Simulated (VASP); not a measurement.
# EuIn (P4/mmm) in VASP: a series of runs

The runs below take EuIn through single point, with LDA.

All numbers are computed with VASP 6.6.1; they aren't measurements. Logs are shortened: lines on timing, memory, paths and dates and some standing lists are left out, and cuts for length are marked.

### Step 1. The cell of the first run

The structure is tetragonal, space group P4/mmm (No. 123). Conventional cell: a = 3.795 Å, b = 3.795 Å, c = 4.301 Å, α = 90.00°, β = 90.00°, γ = 90.00°. Eu (site symmetry 4/mmm) has 8 In at 3.44 Å and 6 Eu at 3.79 to 4.30 Å within 4.5 Å. Within 4.5 Å of In (site symmetry 4/mmm) lie 8 Eu at 3.44 Å and 6 In at 3.79 to 4.30 Å.

### Step 2. Single point, LDA, collinear spin, ferromagnetic start

INCAR reads:

```
PREC     = Accurate       # precision mode
ENCUT    = 520            # plane-wave cutoff, eV
EDIFF    = 1E-6           # SCF threshold, eV
ISMEAR   = -1             # smearing method
SIGMA    = 0.05           # smearing width, eV
LREAL    = F              # projectors in reciprocal space
LASPH    = T              # aspherical terms in the spheres
NELM     = 150            # most SCF steps
ALGO     = Normal         # electronic algorithm
ISIF     = 2              # what is computed and relaxed
LWAVE    = F              # write WAVECAR
LCHARG   = T              # write CHGCAR
ISPIN    = 2              # spin polarisation
MAGMOM   = 7 0            # initial moments
LORBIT   = 11             # projections on sites
LMAXMIX  = 6              # l up to which the mixer works
GGA      = CA             # functional
LELF     = T              # ELF
LVHAR    = T            
NBANDS   = 26             # bands
```

KPOINTS reads:

```
regular mesh
0
Gamma
  9 9 8
```

POSCAR reads:

```
EuIn
1.0
    3.7945640000      0.0000000000      0.0000000000
    0.0000000000      3.7945640000      0.0000000000
    0.0000000000      0.0000000000      4.3007420000
Eu In
1 1
Direct
    0.0000000000      0.0000000000      0.0000000000
    0.5000000000      0.5000000000      0.5000000000
```

Potentials or basis: VASP PAW PBE potentials, release 64 (Eu, In_d).

The run is started by

```bash
cat potpaw_PBE.64/Eu/POTCAR potpaw_PBE.64/In_d/POTCAR > POTCAR
mpirun -np 1 vasp_std > vasp.out
```

OUTCAR:

```text
PREC = Accurate
   ENCUT = 520
   EDIFF = 1E-6
   ISMEAR = -1
   LREAL = F
   LASPH = T
   NELM = 150
   ISIF = 2
   ISPIN = 2
   LORBIT = 11
   GGA = CA

 ion  position               nearest neighbor table
   1  0.000  0.000  0.000-   2 3.44   2 3.44   2 3.44   2 3.44   2 3.44   2 3.44   2 3.44   2 3.44

   2  0.500  0.500  0.500-   1 3.44   1 3.44   1 3.44   1 3.44   1 3.44   1 3.44   1 3.44   1 3.44

  LATTYP: Found a simple tetragonal cell.
 ALAT       =     3.7945640000
 C/A-ratio  =     1.1333955627

  Lattice vectors:

 A1 = (   3.7945640000,   0.0000000000,   0.0000000000)
 A2 = (   0.0000000000,   3.7945640000,   0.0000000000)
 A3 = (   0.0000000000,   0.0000000000,   4.3007420000)

Analysis of symmetry for initial positions (statically):
=====================================================================
 Subroutine PRICEL returns:
 Original cell was already a primitive cell.

 Routine SETGRP: Setting up the symmetry group for a
 simple tetragonal supercell.

 Subroutine GETGRP returns: Found 16 space group operations
 (whereof 16 operations were pure point group operations)
 out of a pool of 16 trial point group operations.

The static configuration has the point symmetry D_4h.

Analysis of symmetry for dynamics (positions and initial velocities):
=====================================================================
 Subroutine PRICEL returns:
 Original cell was already a primitive cell.

 Routine SETGRP: Setting up the symmetry group for a
 simple tetragonal supercell.

 Subroutine GETGRP returns: Found 16 space group operations
 (whereof 16 operations were pure point group operations)
 out of a pool of 16 trial point group operations.

The dynamic configuration has the point symmetry D_4h.

Analysis of structural, dynamic, and magnetic symmetry:
=====================================================================
 Subroutine PRICEL returns:
 Original cell was already a primitive cell.

 Routine SETGRP: Setting up the symmetry group for a
 simple tetragonal supercell.

 Subroutine GETGRP returns: Found 16 space group operations
 (whereof 16 operations were pure point group operations)
 out of a pool of 16 trial point group operations.

The overall configuration has the point symmetry D_4h.

 Subroutine INISYM returns: Found 16 space group operations
 (whereof 16 operations are pure point group operations),
 and found     1 'primitive' translations

----------------------------------------------------------------------------------------

                                     Primitive cell

  volume of cell :      61.9252

  direct lattice vectors                    reciprocal lattice vectors
     3.794564000  0.000000000  0.000000000     0.263534888  0.000000000  0.000000000
     0.000000000  3.794564000  0.000000000     0.000000000  0.263534888  0.000000000
     0.000000000  0.000000000  4.300742000     0.000000000  0.000000000  0.232518017

  length of vectors
     3.794564000  3.794564000  4.300742000     0.263534888  0.263534888  0.232518017

  position of ions in fractional coordinates (direct lattice)
     0.000000000  0.000000000  0.000000000
     0.500000000  0.500000000  0.500000000

  ion indices of the primitive-cell ions
   primitive index   ion index
                 1           1
                 2           2

----------------------------------------------------------------------------------------

 KPOINTS: regular mesh

Automatic generation of k-mesh.
 Grid dimensions read from file:
 generate k-points for:    9    9    8

 Generating k-lattice:

  Cartesian coordinates                     Fractional coordinates (reciprocal lattice)
     0.029281654  0.000000000  0.000000000     0.111111111  0.000000000  0.000000000
     0.000000000  0.029281654  0.000000000     0.000000000  0.111111111  0.000000000
     0.000000000  0.000000000  0.029064752     0.000000000  0.000000000  0.125000000

  Length of vectors
     0.029281654  0.029281654  0.029064752

  Shift w.r.t. Gamma in fractional coordinates (k-lattice)
     0.000000000  0.000000000  0.000000000

 Subroutine IBZKPT returns following result:
 ===========================================

 Found     75 irreducible k-points:

 Following reciprocal coordinates:
            Coordinates               Weight
  0.000000  0.000000  0.000000      1.000000
  0.111111  0.000000  0.000000      4.000000
  0.222222  0.000000  0.000000      4.000000
  0.333333  0.000000  0.000000      4.000000
  0.444444  0.000000  0.000000      4.000000
  0.111111  0.111111  0.000000      4.000000
[... 16 lines left out ...]
  0.333333  0.111111  0.125000     16.000000
  0.444444  0.111111  0.125000     16.000000
 [... further k-points ...]
   k-points           NKPTS =     75   k-points in BZ     NKDIM =     75   number of bands    NBANDS=     26
   number of dos      NEDOS =    301   number of ions     NIONS =      2
   total plane-waves  NPLWV =  25088
   dimension x,y,z NGX =    28 NGY =   28 NGZ =   32
   dimension x,y,z NGXF=    56 NGYF=   56 NGZF=   64
   ions per type =               1   1
   NGX,Y,Z   is equivalent  to a cutoff of  12.27, 12.27, 12.37 a.u.
   NGXF,Y,Z  is equivalent  to a cutoff of  24.53, 24.53, 24.74 a.u.
 SYSTEM =  unknown system
   PREC   = accura    normal or accurate (medium, high low for compatibility)
   ISTART =      0    job   : 0-new  1-cont  2-samecut
   ICHARG =      2    charge: 1-file 2-atom 10-const
   ISPIN  =      2    spin polarized calculation?
   LNONCOLLINEAR =      F non collinear calculations
   LSORBIT =      F    spin-orbit coupling
   LASPH  =      T    aspherical Exc in radial PAW
   ENCUT  =  520.0 eV  38.22 Ry    6.18 a.u.   7.06  7.06  8.00*2*pi/ulx,y,z
   NELM   =    150;   NELMIN=  2; NELMDL= -5     # of ELM steps
   EDIFF  = 0.1E-05   stopping-criterion for ELM
   LREAL  =      F    real-space projection
   EDIFFG = 0.1E-04   stopping-criterion for IOM
   NSW    =      0    number of steps for IOM
   IBRION =     -1    ionic relax: 0-MD 1-quasi-New 2-CG
   NFREE  =      0    steps in history (QN), initial steepest desc. (CG)
   ISIF   =      2    stress and relaxation
   ISYM   =      2    0-nonsym 1-usesym 2-fastsym
   POTIM  = 0.5000    time-step for ionic-motion
   TEBEG  =    0.0;   TEEND  =   0.0 temperature during run
   PSTRESS=    0.0 pullay stress
   NELECT =      30.0000    total number of electrons
   NUPDOWN=      -1.0000    fix difference up-down
   EMIN   =  10.00;   EMAX   =-10.00  energy-range for DOS
   EFERMI =   0.00;   METHOD = LEGACY
   ISMEAR =    -1;   SIGMA  =   0.05  broadening in eV -4-tet -1-fermi 0-gaus
   EFERMI_NEDOS =   21; number of points for ismear=-14 and -15
   IALGO  =     38    algorithm
   IMIX   =      4    mixing-type and parameters
     AMIX     =   0.40;   BMIX     =  1.00
     AMIX_MAG =   1.60;   BMIX_MAG =  1.00
  volume/ion in A,a.u.               =      30.96       208.95
  Fermi-wavevector in a.u.,A,eV,Ry     =   1.285759  2.429732 22.492823  1.653176
  Thomas-Fermi vector in A             =   2.417874
   LORBIT       =     11    0 simple, 1 ext, 2 COOP (PROOUT), +10 PAW based schemes
   GGA     = CA    functional components
   LHFCALC =     F    Hartree Fock is set to
   AEXX    =    0.0000 exact exchange contribution
   IVDW    =     0    specifies the selected vdW correction
   LEPSILON=     F    determine dielectric tensor
   LRPA    =     F    only Hartree local field effects (RPA)
 spin polarized calculation
  energy-cutoff  :      520.00
  volume of cell :       61.93
 maximum number of plane-waves:      1684
   NGX = 15   NGY = 15   NGZ = 15

 number of electron      29.9999993 magnetization       7.0391126

 Free energy of the ion-electron system (eV)
  ---------------------------------------------------
  ext. energy  EPLUGINS =         0.00000000
  ---------------------------------------------------
  free energy    TOTEN  =       -15.65235174 eV

  energy without entropy =      -15.63007767  energy(sigma->0) =      -15.64121470

 E-fermi :   4.2621     XC(G=0): -10.1077

 val. band max:        4.2615392788   @ k =   0.3333   0.3333   0.0000
 cond. band min:       4.2639028256   @ k =   0.2222   0.1111   0.2500
 fundamental gap:      0.0023635468
 Fermi energy:         4.2621087932

 spin component 1

 k-point     1 :       0.0000    0.0000    0.0000
  band No.  band energies     occupation
      1     -36.9116      1.00000
      2     -15.7870      1.00000
      3     -15.6844      1.00000
      4     -15.6844      1.00000
      5      -9.8889      1.00000
      6      -9.8404      1.00000
[... 18 lines left out ...]
     25       8.8421      0.00000
     26       9.7246      0.00000
[... 644 lines left out ...]
      4     -15.6948      1.00000
      5      -9.8362      1.00000
      6      -9.8344      1.00000
[... 18 lines left out ...]
     25      11.2056      0.00000
     26      11.4112      0.00000

 [... further k-points ...]

 spin component 2

 k-point     1 :       0.0000    0.0000    0.0000
  band No.  band energies     occupation
      1     -34.1231      1.00000
      2     -13.7072      1.00000
      3     -13.5760      1.00000
      4     -13.5760      1.00000
      5      -9.8843      1.00000
      6      -9.8335      1.00000
[... 18 lines left out ...]
     25       9.8786      0.00000
     26      10.2057      0.00000
[... 644 lines left out ...]
      4     -13.5908      1.00000
      5      -9.8292      1.00000
      6      -9.8244      1.00000
[... 18 lines left out ...]
     25      11.8635      0.00000
     26      12.1475      0.00000

 [... further k-points ...]
[... 5 lines left out ...]
  --------------------------------------------------------------------------------------
  -------------------------------------------------------------------------------------
  Total       -1.5334326     -1.5334326     -2.0521436      0.0000000      0.0000000     -0.0000000
  in kB      -39.6741952    -39.6741952    -53.0947009      0.0000000      0.0000000     -0.0000000
  external PRESSURE =     -44.1476971 kB  Pullay stress =       0.0000000 kB

 VOLUME and BASIS-vectors are now :
 -----------------------------------------------------------------------------
  energy-cutoff  :      520.00
  volume of cell :       61.93
      direct lattice vectors                 reciprocal lattice vectors
     3.794564000  0.000000000  0.000000000     0.263534888  0.000000000  0.000000000
     0.000000000  3.794564000  0.000000000     0.000000000  0.263534888  0.000000000
     0.000000000  0.000000000  4.300742000     0.000000000  0.000000000  0.232518017

 POSITION                                       TOTAL-FORCE (eV/Angst)
 -----------------------------------------------------------------------------------
      0.00000      0.00000      0.00000         0.000000      0.000000      0.000000
      1.89728      1.89728      2.15037         0.000000      0.000000      0.000000
 -----------------------------------------------------------------------------------
    total drift:                                0.000000      0.000000      0.000000

  FREE ENERGIE OF THE ION-ELECTRON SYSTEM (eV)
  ---------------------------------------------------
  free  energy   TOTEN  =       -15.6523517355 eV

  energy  without entropy=      -15.6300776733  energy(sigma->0) =      -15.64121470

 total charge

# of ion       s       p       d       f       tot
--------------------------------------------------
    1        2.048   5.677   0.332   6.613  14.670
    2        0.956   0.645   9.824   0.000  11.425
--------------------------------------------------
tot          3.005   6.322  10.156   6.613  26.095

 magnetization (x)

# of ion       s       p       d       f       tot
--------------------------------------------------
    1       -0.003  -0.081   0.085   6.596   6.597
    2       -0.013   0.025   0.004   0.000   0.017
--------------------------------------------------
tot         -0.016  -0.056   0.089   6.596   6.613
```

Wall time 4.3 min (1 thread of Intel Xeon Platinum 8488C (Sapphire Rapids), shared host); peak memory 0.32 GiB.

What came out:

```yaml
Free_energy: -15.6524 eV
Pressure: -4.4 GPa
Net_moment: 7.04 μB per cell
Site_moments: Eu +6.60; In +0.02 μB
Valence_electrons_inside_the_program's_atomic_spheres: Eu 14.67; In 11.43
```

Stress tensor (GPa, compression positive):
```
-3.97  0.00  0.00
 0.00 -3.97  0.00
 0.00  0.00 -5.31
```

Caveat: the cell stands under tension; the PAW data sets were made with another functional, which shifts forces and pressure a little; spin-orbit coupling is left out, which moves the levels of the heavy elements; semilocal functionals describe open f shells poorly, which spoils levels, moments and volumes. The state reached can hang on the start; a lower one may exist.

### Step 3. Single point, LDA, collinear spin, ferromagnetic start

INCAR reads:

```
SYSTEM = EuIn
PREC     = Accurate       ! precision mode
ENCUT    = 520            ! plane-wave cutoff, eV
EDIFF    = 1E-7           ! SCF threshold, eV
ISMEAR   = -1             ! smearing method
SIGMA    = 0.05           ! smearing width, eV
LREAL    = .False.        ! projectors in reciprocal space
LASPH    = .True.         ! aspherical terms in the spheres
NELM     = 150            ! most SCF steps
ALGO     = Normal         ! electronic algorithm
ISIF     = 2              ! what is computed and relaxed
LWAVE    = .False.        ! write WAVECAR
LCHARG   = .False.        ! write CHGCAR
ISPIN    = 2              ! spin polarisation
MAGMOM   = 6.8 0          ! initial moments
LORBIT   = 11             ! projections on sites
LMAXMIX  = 6              ! l up to which the mixer works
GGA      = CA             ! functional
NBANDS   = 26             ! bands
```

KPOINTS reads:

```
regular mesh
0
Gamma
  9 9 8
  0 0 0
```

POSCAR is that of step 2.

Potentials or basis: VASP PAW PBE potentials, release 64 (Eu, In_d).

The run is started by

```bash
cat potpaw_PBE.64/Eu/POTCAR potpaw_PBE.64/In_d/POTCAR > POTCAR
mpirun -np 1 vasp_std > vasp.out
```

Run time: 3.7 min. Hardware: 1 thread of Intel Xeon Platinum 8488C (Sapphire Rapids), shared host; peak memory 0.32 GiB.

The run converged. Its results:

| Quantity | Value |
| --- | --- |
| Free energy | -15.6524 eV |
| Pressure | -4.3 GPa |
| Net moment | 7.04 μB per cell |
| Site moments | Eu +6.60; In +0.02 μB |
| Valence electrons inside the program's atomic spheres | Eu 14.67; In 11.43 |

Stress tensor (GPa, compression positive):
```
-3.87  0.00  0.00
 0.00 -3.87  0.00
 0.00  0.00 -5.21
```

Levels at points of the mesh, in eV from the Fermi level:
Spin up:
```
           k point  band 14  band 15  band 16  band 17  band 18  band 19  band 20  band 21  band 22  band 23
(0.00, 0.00, 0.00)    -0.36    -0.34    -0.34    -0.30     0.02     0.22     1.93     3.77     3.77     3.91
(0.00, 0.00, 0.50)    -0.34    -0.34    -0.30    -0.27    -0.27     0.47     1.50     1.50     3.81     4.60
```
Spin down:
```
           k point  band 7  band 8  band 9  band 10  band 11  band 12  band 13  band 14  band 15  band 16
(0.00, 0.00, 0.00)  -14.06  -14.06  -14.05    -7.06     0.58     0.89     1.76     3.15     3.15     3.83
(0.00, 0.00, 0.50)  -14.05  -14.05  -14.05    -5.46    -3.17     1.19     1.98     1.98     3.62     3.79
```

Caveat: the cell stands under tension; the PAW data sets were made with another functional, which shifts forces and pressure a little; spin-orbit coupling is left out, which moves the levels of the heavy elements; semilocal functionals describe open f shells poorly, which spoils levels, moments and volumes. The state reached can hang on the start; a lower one may exist.
